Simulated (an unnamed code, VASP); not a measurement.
# Ge2AsP in two plane-wave programs

Wanted: the spread between two codes on one cell, functional and k mesh. The cell is invented: As first built, before any earlier steps moved the atoms: it takes the GeP structure with some of its atoms replaced by other elements, volume scaled by an estimate. It may not be a known or stable phase. The cell comes out of the VASP series on this material, whose earlier steps may have relaxed, scaled or displaced it; both programs get it as it stands.

Calculated with the unnamed code; plane waves, with VASP 6.6.1 beside it; band structure at PBE and band structure at r2SCAN.

### 1. The starting structure

The structure is orthorhombic, space group Amm2 (No. 38). The conventional cell has a = 5.256 Å, b = 5.069 Å, c = 5.871 Å, α = 90.00°, β = 90.00°, γ = 90.00°. As has 5 Ge at 2.52 to 2.68 Å nearest. Nearest to Ge lie 3 As at 2.52 to 2.57 Å and 2 P at 2.66 Å. Nearest to Ge lie 3 P at 2.44 to 2.58 Å and 2 As at 2.68 Å. Nearest to P lie 5 Ge at 2.44 to 2.66 Å. As first built, before any earlier steps moved the atoms: sites of the GeP structure (space group 107) filled with other elements, volume scaled by an estimate. Farther neighbours are not listed.

Structure file:

```cif
data_structure
_symmetry_space_group_name_H-M 'Amm2'
_symmetry_Int_Tables_number 38
_cell_length_a 5.2562
_cell_length_b 5.0691
_cell_length_c 5.8713
_cell_angle_alpha 90.000
_cell_angle_beta 90.000
_cell_angle_gamma 90.000
_cell_volume 156.44
loop_
_atom_site_label
_atom_site_type_symbol
_atom_site_symmetry_multiplicity
_atom_site_Wyckoff_symbol
_atom_site_fract_x
_atom_site_fract_y
_atom_site_fract_z
_atom_site_occupancy
As1 As 2 b 0.50000 0.50000 0.57765 1
Ge1 Ge 2 b 0.50000 0.50000 0.00689 1
Ge2 Ge 2 a 0.00000 0.50000 0.48813 1
P1 P 2 a 0.00000 0.50000 0.07334 1
```

### 2. VASP: band structure, PBE

The same path points are solved in both programs, so levels can be compared one by one.

Lines of VASP's logs that name or quote its potential files are left out.

The input, INCAR:

```
SYSTEM = Ge2AsP
PREC = Accurate
ENCUT = 410
EDIFF = 1E-06
NELM = 100
ISMEAR = 0
SIGMA = 0.02
LREAL = .FALSE.
ALGO = Normal
GGA = PE
NBANDS = 33
LORBIT = 11
LWAVE = .FALSE.
LCHARG = .FALSE.
KPAR = 4
```

The input, POSCAR:

```
Ge2AsP
1.0
    5.2561927236      0.0000000000      0.0000000000
    0.0000000000      2.5345743308      2.9356581118
    0.0000000000     -2.5345743308      2.9356581118
As Ge P
1 2 1
Direct
    0.5000000000      0.0776452376      0.0776452376
    0.5000000000      0.5068856108      0.5068856108
    0.0000000000      0.9881297678      0.9881297678
    0.0000000000      0.5733373838      0.5733373838
```

The input, KPOINTS:

```
Automatic mesh
0
Gamma
3 4 4
0 0 0
```

The input, KPOINTS_OPT:

```
Line mode
16
Line-mode
Reciprocal
  0.00000000   0.00000000   0.00000000 GAMMA
  0.00000000   0.43635417  -0.43635417 X

  0.00000000   0.43635417  -0.43635417 X
  0.00000000   0.00000000  -0.50000000 S

  0.00000000   0.00000000  -0.50000000 S
 -0.50000000   0.00000000  -0.50000000 R

 -0.50000000   0.00000000  -0.50000000 R
 -0.50000000   0.43635417  -0.43635417 A

 -0.50000000   0.43635417  -0.43635417 A
 -0.50000000   0.00000000   0.00000000 Z

 -0.50000000   0.00000000   0.00000000 Z
  0.00000000   0.00000000   0.00000000 GAMMA

  0.00000000   0.00000000   0.00000000 GAMMA
  0.00000000  -0.50000000  -0.50000000 Y

  0.00000000  -0.50000000  -0.50000000 Y
  0.00000000  -0.43635417  -0.56364583 X1

  0.00000000  -0.43635417  -0.56364583 X1
 -0.50000000  -0.43635417  -0.56364583 A1

 -0.50000000  -0.43635417  -0.56364583 A1
 -0.50000000  -0.50000000  -0.50000000 T

 -0.50000000  -0.50000000  -0.50000000 T
  0.00000000  -0.50000000  -0.50000000 Y

 -0.50000000   0.00000000   0.00000000 Z
 -0.50000000  -0.50000000  -0.50000000 T
```

Potentials, in the order of the species: As, Ge_d and P (PBE family, release 64).

The run is started by

```
$ mpirun -np 4 vasp_std
```

Numbers of over 12 decimals in the logs are rounded to 6 here.

Log:

```text
[banner, memory and clock lines left out]
running    4 mpi-ranks, on    1 nodes
 distrk:  each k-point on    1 cores,    4 groups
 distr:  one band on    1 cores,    1 groups

 POSCAR found type information on POSCAR AsGeP
 POSCAR found :  3 types and       4 ions
 LDA part: xc-table for (Slater+PW92), standard interpolation
 POSCAR, INCAR and KPOINTS ok, starting setup
 FFT: planning ... GRIDC
 FFT: planning ... GRID_SOFT
 FFT: planning ... GRID
 WAVECAR not read
 entering main loop
       N       E                     dE             d eps       ncg     rms          rms(c)
DAV:   1     0.282965315927E+03    0.28297E+03   -0.15032E+04  1159   0.223E+03
DAV:   2     0.281400717239E+02   -0.25483E+03   -0.24197E+03   932   0.576E+02
DAV:   3    -0.171178556007E+02   -0.45258E+02   -0.44555E+02  1104   0.127E+02
DAV:   4    -0.189817112338E+02   -0.18639E+01   -0.18609E+01  1080   0.287E+01
DAV:   5    -0.190163962031E+02   -0.34685E-01   -0.34678E-01  1160   0.461E+00    0.473E+00
DAV:   6    -0.188988014652E+02    0.11759E+00   -0.21533E-01  1339   0.350E+00    0.287E+00
DAV:   7    -0.188915695367E+02    0.72319E-02   -0.76715E-02  1168   0.126E+00    0.891E-01
DAV:   8    -0.188909814605E+02    0.58808E-03   -0.76020E-03  1211   0.684E-01    0.158E-01
DAV:   9    -0.188912100082E+02   -0.22855E-03   -0.88148E-04  1136   0.162E-01    0.101E-01
DAV:  10    -0.188912384460E+02   -0.28438E-04   -0.90853E-05  1124   0.623E-02    0.571E-02
DAV:  11    -0.188912711278E+02   -0.32682E-04   -0.26228E-05   999   0.250E-02    0.687E-03
DAV:  12    -0.188912732464E+02   -0.21186E-05   -0.41225E-06   997   0.122E-02    0.550E-03
DAV:  13    -0.188912734047E+02   -0.15828E-06   -0.73658E-07   742   0.694E-03
   1 F= -.18891273E+02 E0= -.18890295E+02  d E =-.195770E-02
 Start KPOINTS_OPT (optional k-point list driver)
k-point batch [1-14\192]
       N       E                     dE             ncg
DAV:   1    -0.791647566966E+03   -0.86964E+04     1198
DAV:   2    -0.447509499305E+04   -0.36834E+04      924
DAV:   3    -0.511868515613E+04   -0.64359E+03     1119
DAV:   4    -0.514547031489E+04   -0.26785E+02     1079
DAV:   5    -0.514596469136E+04   -0.49438E+00     1143
DAV:   6    -0.514597685456E+04   -0.12163E-01     1117
DAV:   7    -0.514597730562E+04   -0.45106E-03     1200
DAV:   8    -0.514597732648E+04   -0.20860E-04     1042
DAV:   9    -0.514597732732E+04   -0.84345E-06      816
[...]
k-point batch [183-192\192]
       N       E                     dE             ncg
DAV:   1     0.161191438362E+04   -0.11151E+05      838
DAV:   2    -0.972676364260E+03   -0.25846E+04      660
DAV:   3    -0.142952265858E+04   -0.45685E+03      797
DAV:   4    -0.144949459308E+04   -0.19972E+02      752
DAV:   5    -0.144987449696E+04   -0.37990E+00      792
DAV:   6    -0.144988441203E+04   -0.99151E-02      759
DAV:   7    -0.144988478887E+04   -0.37684E-03      816
DAV:   8    -0.144988480547E+04   -0.16600E-04      767
DAV:   9    -0.144988480614E+04   -0.67155E-06      592
```

Hardware: 4 MPI ranks of Intel Xeon 6975P-C (Granite Rapids), shared host.

From OUTCAR (step 2):

```text
ion  position               nearest neighbor table
   1  0.500  0.078  0.078-   2 2.52   2 2.57   2 2.57   3 2.68   3 2.68
   2  0.500  0.507  0.507-   1 2.52   1 2.57   1 2.57   4 2.66   4 2.66
   3  0.000  0.988  0.988-   4 2.44   4 2.58   4 2.58   1 2.68   1 2.68
   4  0.000  0.573  0.573-   3 2.44   3 2.58   3 2.58   2 2.66   2 2.66

  LATTYP: Found a base centered orthorhombic cell.
 ALAT       =     5.0691486616
 B/A-ratio  =     1.1582450260
 C/A-ratio  =     1.0368985158

 Subroutine GETGRP returns: Found  4 space group operations
 (whereof  4 operations were pure point group operations)

The static configuration has the point symmetry C_2v.

 Found     14 irreducible k-points:

   k-points           NKPTS =     14   k-points in BZ     NKDIM =     14   number of bands    NBANDS=     33

   dimension x,y,z NGX =    36 NGY =   28 NGZ =   28
   dimension x,y,z NGXF=    72 NGYF=   56 NGZF=   56

   ENCUT  =  410.0 eV  30.13 Ry    5.49 a.u.   8.68  6.40  6.40*2*pi/ulx,y,z

   NELECT =      38.0000    total number of electrons

 k-points in reciprocal lattice and weights: Automatic mesh
   0.00000000  0.00000000  0.00000000       0.021
   0.33333333  0.00000000  0.00000000       0.042
   0.00000000  0.25000000  0.00000000       0.083
   0.33333333  0.25000000  0.00000000       0.167
   0.00000000  0.50000000  0.00000000       0.042
   0.33333333  0.50000000  0.00000000       0.083
   0.00000000  0.25000000  0.25000000       0.042
   0.33333333  0.25000000  0.25000000       0.083
   0.00000000  0.50000000  0.25000000       0.083
[...]
0.00000000  0.50000000  0.50000000       0.021
   0.33333333  0.50000000  0.50000000       0.042

 average (electrostatic) potential at core
       1 -48.7489       2 -73.3161       3 -73.3543       4 -82.7630

 E-fermi :   6.2225

 k-point     1 :       0.0000    0.0000    0.0000
  band No.  band energies     occupation
    ...
     16       3.3964      2.00000
     17       3.9222      2.00000
     18       4.6056      2.00000
     19       5.1669      2.00000
     20       5.3621      2.00000
     21       8.0119      0.00000
     22       9.5183      0.00000
     23      10.5852      0.00000
     24      10.9118      0.00000
     25      11.7713      0.00000
    ...

 k-point     2 :       0.3333    0.0000    0.0000
  band No.  band energies     occupation
    ...
     15       2.2041      2.00000
     16       2.3806      2.00000
     17       3.6670      2.00000
     18       4.1696      2.00000
     19       4.4805      2.00000
     20       7.4834      0.00000
     21       8.4765      0.00000
     22       8.8331      0.00000
     23       9.9011      0.00000
     24      10.0334      0.00000
    ...

 k-point     3 :       0.0000    0.2500    0.0000
  band No.  band energies     occupation
    ...
     15       1.0510      2.00000
     16       3.1949      2.00000
     17       3.9249      2.00000
     18       4.0089      2.00000
     19       4.9215      2.00000
     20       7.1635      0.00000
     21       8.3300      0.00000
     22       9.8281      0.00000
     23      10.4566      0.00000
     24      10.6978      0.00000
    ...

  Total       -0.2904376      0.1535381      0.0846060      0.0000000      0.0000000      0.0000000
  in kB       -5.9491051      3.1449595      1.7330051      0.0000000      0.0000000      0.0000000
  external PRESSURE =      -0.3570468 kB  Pullay stress =       0.0000000 kB

  energy-cutoff  :      410.00
  volume of cell :       78.22
      direct lattice vectors                 reciprocal lattice vectors
     5.256192724  0.000000000  0.000000000     0.190251776  0.000000000  0.000000000
     0.000000000  2.534574331  2.935658112     0.000000000  0.197271784  0.170319561
     0.000000000 -2.534574331  2.935658112     0.000000000 -0.197271784  0.170319561

 POSITION                                       TOTAL-FORCE (eV/Angst)
 -----------------------------------------------------------------------------------
      2.62810      0.00000      0.45588         0.000000      0.000000      0.008148
      2.62810      0.00000      2.97609         0.000000      0.000000      0.026137
      0.00000      0.00000      5.80162         0.000000      0.000000     -0.012783
      0.00000      0.00000      3.36625         0.000000      0.000000     -0.021501
 -----------------------------------------------------------------------------------
    total drift:                                0.000000      0.000000      0.000018

  FREE ENERGIE OF THE ION-ELECTRON SYSTEM (eV)
  ---------------------------------------------------
  free  energy   TOTEN  =       -18.8912734047 eV

  energy  without entropy=      -18.8893157007  energy(sigma->0) =      -18.89029455

 total charge
# of ion       s       p       d       tot
------------------------------------------
    1        1.256   1.460   0.048   2.763
    2        1.199   1.015  10.044  12.258
    3        1.188   1.002  10.045  12.234
    4        1.074   1.360   0.000   2.434
--------------------------------------------------
tot          4.717   4.837  20.137  29.691

[... 3 further parts left out ...]
```

The run ends at a pressure of -0.04 GPa, with forces up to 0.026 eV/Å.

### 3. The unnamed code: band structure, PBE

The unnamed code runs on its default PAW (the set named soft_2) files.

The same cell, functional, mesh and smearing now go to the unnamed code, which takes its cutoff from its data sets.

The input, input.yaml:

```yaml
crystal:
  lattice:
    - [5.2561927236, 0.0, 0.0]
    - [0.0, 2.5345743308, 2.9356581118]
    - [0.0, -2.5345743308, 2.9356581118]
  atoms:
    - { symbol: As, position: [0.5, 0.0776452376, 0.0776452376] }
    - { symbol: Ge, position: [0.5, 0.5068856108, 0.5068856108] }
    - { symbol: Ge, position: [0.0, 0.9881297678, 0.9881297678] }
    - { symbol: P, position: [0.0, 0.5733373838, 0.5733373838] }
hamiltonian:
  xc: pbe
  pseudopotentials: { kind: paw }
kpoints:
  mp_grid: { grid: [3, 4, 4] }
  band_path:
    path:
      - [0.0, 0.0, 0.0]
      - [0.0, 0.17454, -0.17454]
      - [0.0, 0.37817, -0.37817]
      - [0.0, 0.34908, -0.44908]
      - [0.0, 0.14545, -0.47878]
      - [0.0, 0.0, -0.5]
      - [-0.23333, 0.0, -0.5]
      - [-0.46667, 0.0, -0.5]
      - [-0.5, 0.11636, -0.48303]
      - [-0.5, 0.31999, -0.45333]
      - [-0.5, 0.40726, -0.40726]
      - [-0.5, 0.20363, -0.20363]
      - [-0.5, 0.0, 0.0]
      - [-0.33333, 0.0, 0.0]
      - [-0.1, 0.0, 0.0]
      - [0.0, -0.06667, -0.06667]
      - [0.0, -0.3, -0.3]
      - [0.0, -0.5, -0.5]
      - [0.0, -0.47454, -0.52546]
      - [0.0, -0.44484, -0.55516]
      - [-0.1, -0.43635, -0.56365]
      - [-0.33333, -0.43635, -0.56365]
      - [-0.5, -0.43635, -0.56365]
      - [-0.5, -0.46606, -0.53394]
      - [-0.5, -0.49576, -0.50424]
      - [-0.36667, -0.5, -0.5]
      - [-0.13333, -0.5, -0.5]
      - [-0.5, -0.03333, -0.03333]
      - [-0.5, -0.26667, -0.26667]
      - [-0.5, -0.5, -0.5]
    npoints: 1
scf:
  occupations: { method: gaussian, width: 0.02 }
  n_extra_bands: 8
output:
  forces: true
  stress: true
  eigenvalues: true
```

The run is started by

```
$ dft run input.yaml --threads 2 --pin off --max-ram 4608MiB --backend cpu --events-out ev --progress --plain --runs-dir out
```

Log:

```text
scf.n_extra_bands = 8 over 24 filled bands (N_el = 48.0): the run solves 32 bands
Engine: dft, aarch64-unknown-linux-gnu
Pseudopotentials: kind: paw
Pseudopotential: As, paw, valence charge 15, recommended cutoff 420 eV (normal), As.paw
Pseudopotential: Ge, paw, valence charge 14, recommended cutoff 420 eV (normal), Ge.paw
Pseudopotential: P, paw, valence charge 5, recommended cutoff 420 eV (normal), P.paw
Functional definition: PBE
  parameter kappa = 0.804
  parameter beta = 0.066725
  exchange = pbe_x(kappa = kappa, mu = beta*pi^2/3)
  correlation = pbe_c(beta = beta)
Crystal: 4 atoms, lattice volume = 78.219 Å³
Basis set: ecut = 420 eV, 1549 PW (Γ), exchange–correlation on 72×54×54 points (8 copies of the dense FFT grid, shifted against one another)
Bands: 32, of which v1, the nominal top of the filled ones, is band 24 counted from 1 (23 counted from 0)
Symmetry: 4 space group operations
Space group: Amm2 (ITA 38), of the structure as read, at distance tolerance 4.3e-5 Å
k-points: 14 of 48 (time reversal used)
Non-local potential: As, projectors of the file, l = 0: 2, l = 1: 2, l = 2: 3, l = 3: 1
Non-local potential: Ge, projectors of the file, l = 0: 2, l = 1: 2, l = 2: 3, l = 3: 1
Non-local potential: P, projectors of the file, l = 0: 2, l = 1: 2, l = 2: 2
PAW form: soft (Blöchl's): semilocal exchange-correlation on the pseudo side does not see the compensation charge
PAW one-centre angular grid: As, 590 points (default); XC on 64 Gauss nodes
PAW one-centre angular grid: Ge, 590 points (default); XC on 64 Gauss nodes
PAW one-centre angular grid: P, 110 points (default); XC on 64 Gauss nodes
Initial density: superposition of atomic densities (neutral atoms: chi_scale 0, normalization atom), corrected by the library's trained network
Initial wavefunctions: pseudopotential atomic-orbital guess
Functional: x = pbe(κ = 0.804, μ = 0.219515), c = pbe(β = 0.066725)
SCF iter   1: F=—  HF=-14201.610283 eV  |F-HF|=—  |Δ(HF+E_count)|=         —  Δρ=1.90e-3  dr2=2.63e-3  ethr=1.77e-3  ⟨swp⟩=6.9  Hψ=2060  notcnv=0  defer=1
preconditioner: auto → Resta (q_TF=auto, 2.515 Å⁻¹)  ε∞=2.7  [insulator: Δε(μ)=0.023 eV  Ē_g=20.107 eV  σ=0.020 eV  W_gap=0.57  n_scr=24 (ndim 8)  ℏωp=25.9 eV  f_vac=0.000  D(μ)=9.34/eV (n_scr^D=128)  ε∞_Penn≈2.7]
SCF iter   2: F=—  HF=-14201.608629 eV  |F-HF|=—  |Δ(HF+E_count)|=   1.65e-3  Δρ=9.76e-4  dr2=5.76e-4  ethr=5.48e-6  ⟨swp⟩=2.9  Hψ=861  notcnv=0  defer=26
SCF iter   3: F=—  HF=-14201.608704 eV  |F-HF|=—  |Δ(HF+E_count)|=   7.52e-5  Δρ=3.30e-4  dr2=4.90e-5  ethr=1.20e-6  ⟨swp⟩=2.0  Hψ=691  notcnv=0  defer=26
SCF iter   4: F=—  HF=-14201.608647 eV  |F-HF|=—  |Δ(HF+E_count)|=   5.70e-5  Δρ=1.07e-4  dr2=4.65e-6  ethr=1.02e-7  ⟨swp⟩=2.0  Hψ=749  notcnv=0  defer=26
SCF iter   5: F=—  HF=-14201.608672 eV  |F-HF|=—  |Δ(HF+E_count)|=   2.46e-5  Δρ=2.31e-5  dr2=3.26e-7  ethr=9.68e-9  ⟨swp⟩=2.0  Hψ=749  notcnv=0  defer=26
SCF iter   6: F=-14201.608672 eV  HF=-14201.608672 eV  |F-HF|=1.14e-8  |Δ(HF+E_count)|=   1.19e-7  Δρ=7.73e-6  dr2=4.17e-8  ethr=2.08e-10  ⟨swp⟩=9.7  Hψ=2038  notcnv=0
SCF 1 converged in 6 iterations: F = -14201.608672 eV  dr2 = 4.17e-8
  greatest PAW one-centre occupation: 0.999 electrons in one spin orbital (limit 2), on the As atom at site 0 (counted from 0), in its partial waves of l = 2
NSCF: frozen V_eff on 30 k-points
SCF converged after 6 iterations
Free energy (F): -14201.608672 eV
Harris-Foulkes:  -14201.608672 eV  (|F-HF|=1.14e-8)
Internal energy: -14201.606697 eV  (E = F + TS)
E sigma→0 (E₀):  -14201.607685 eV
Entropy (-TS):   -0.001974 eV (-0.494 meV/atom)
Fermi energy:    10.011776 eV
--- Per-component energies (eV) ---
  E_band       = -481.312541
  E_kinetic    = 393.382595
  E_local      = -6588.309768  (includes V_loc(G=0)·N_el)
  E_nonlocal   = 196.946167
  E_hartree    = 3090.030279
  E_xc         = -291.417495
  E_vxc        = -268.663986  (∫ρ·V_xc dr)
  E_paw        = -6440.757180  (= ΣΔE_a)
  E_vpaw       = -394.734942  (= ΣTr[D̂ρ^β])
  E_aug_tail   = 0.000619  (compensation charges beyond the density's cutoff)
  E_ewald      = -4561.481914
  E_smearing   = -0.001974  (= −TS)
  E_closure    = 0.000000  (closes the sum)
  Σ components = -14201.608672   (vs F -14201.608672, Δ=0.00e0)
--- Forces (eV/Å), atoms counted from 1 ---
  atom   1  As     0.00000000     0.00000000     0.01722426
  atom   2  Ge     0.00000000     0.00000000     0.01346519
  atom   3  Ge     0.00000000     0.00000000    -0.00364291
  atom   4  P      0.00000000     0.00000000    -0.02703694
  max |Σ_I F_I| component: 9.59e-6 eV/Å
--- Stress (GPa, compression-positive) ---
       -0.393841       0.000000       0.000000
        0.000000       0.458796       0.000000
        0.000000       0.000000       0.387843
  P = ⅓ Tr σ = 0.1509 GPa (1.509 kbar)
--- Band table (eV; the first three rows and the last of 14) ---
  k-point 0: bands = [... 20 lower, 7.1885, 7.7075, 8.3947, 8.9567, 9.1518, 11.8027, 13.3106, 14.3771, ... 4 higher]
  k-point 1: bands = [... 20 lower, 6.9862, 7.7158, 7.7999, 8.7114, 10.9511, 12.1218, 13.6166, 14.2450, ... 4 higher]
  k-point 2: bands = [... 20 lower, 5.7765, 7.6544, 7.9588, 10.1426, 10.3109, 12.3372, 12.6880, 13.8937, ... 4 higher]
  k-point 13: bands = [... 20 lower, 4.9735, 5.5109, 5.7619, 8.6128, 10.3739, 13.4526, 13.5976, 15.1189, ... 4 higher]
```

Run time: 6.6 s. Hardware: 2 threads of Arm Neoverse N1, shared host; peak memory 0.32 GiB.

Reading the cycles: dr2 is the Hartree energy of the density residual (eV), the measure of convergence; HF is the Harris–Foulkes estimate of the energy, which meets the free energy F at convergence.

### 4. Comparison

Known differences besides the PAW data sets themselves: the data sets hold 48 valence electrons in the unnamed code (default PAW (the set named soft_2) files) and 38 in VASP; the cutoff is 420 eV in the unnamed code and 410 eV in VASP; VASP leaves aspherical gradient terms in its spheres out (LASPH is not set), the unnamed code keeps them. Total energies have different zeros and are not compared.

Both answers:

```tsv
quantity	unnamed code	VASP	difference
pressure (GPa)	0.15	-0.04	+0.19
```

At this near-relaxed geometry the largest component of a force difference is 13 meV/Å. Levels from 3 eV below to 2 eV above the Fermi level differ by 2 meV r.m.s. and 5 meV at most; each VASP level is matched to the nearest of the unnamed code, which flatters the figure a little.

[end of part 1 of 2]

[Lines on the potential files, build, host, timing and source positions are cut from VASP's logs without a mark.]

[Logs are printed without paths, hosts, clocks, repeated set-up lines and the standing remarks that a program may print on its own settings, such as how far it seeks lower states.]

[Hosts, paths, dates, database ids (printed as entryN), source tags and the programs' standing remarks are cut or masked in the printed files.]
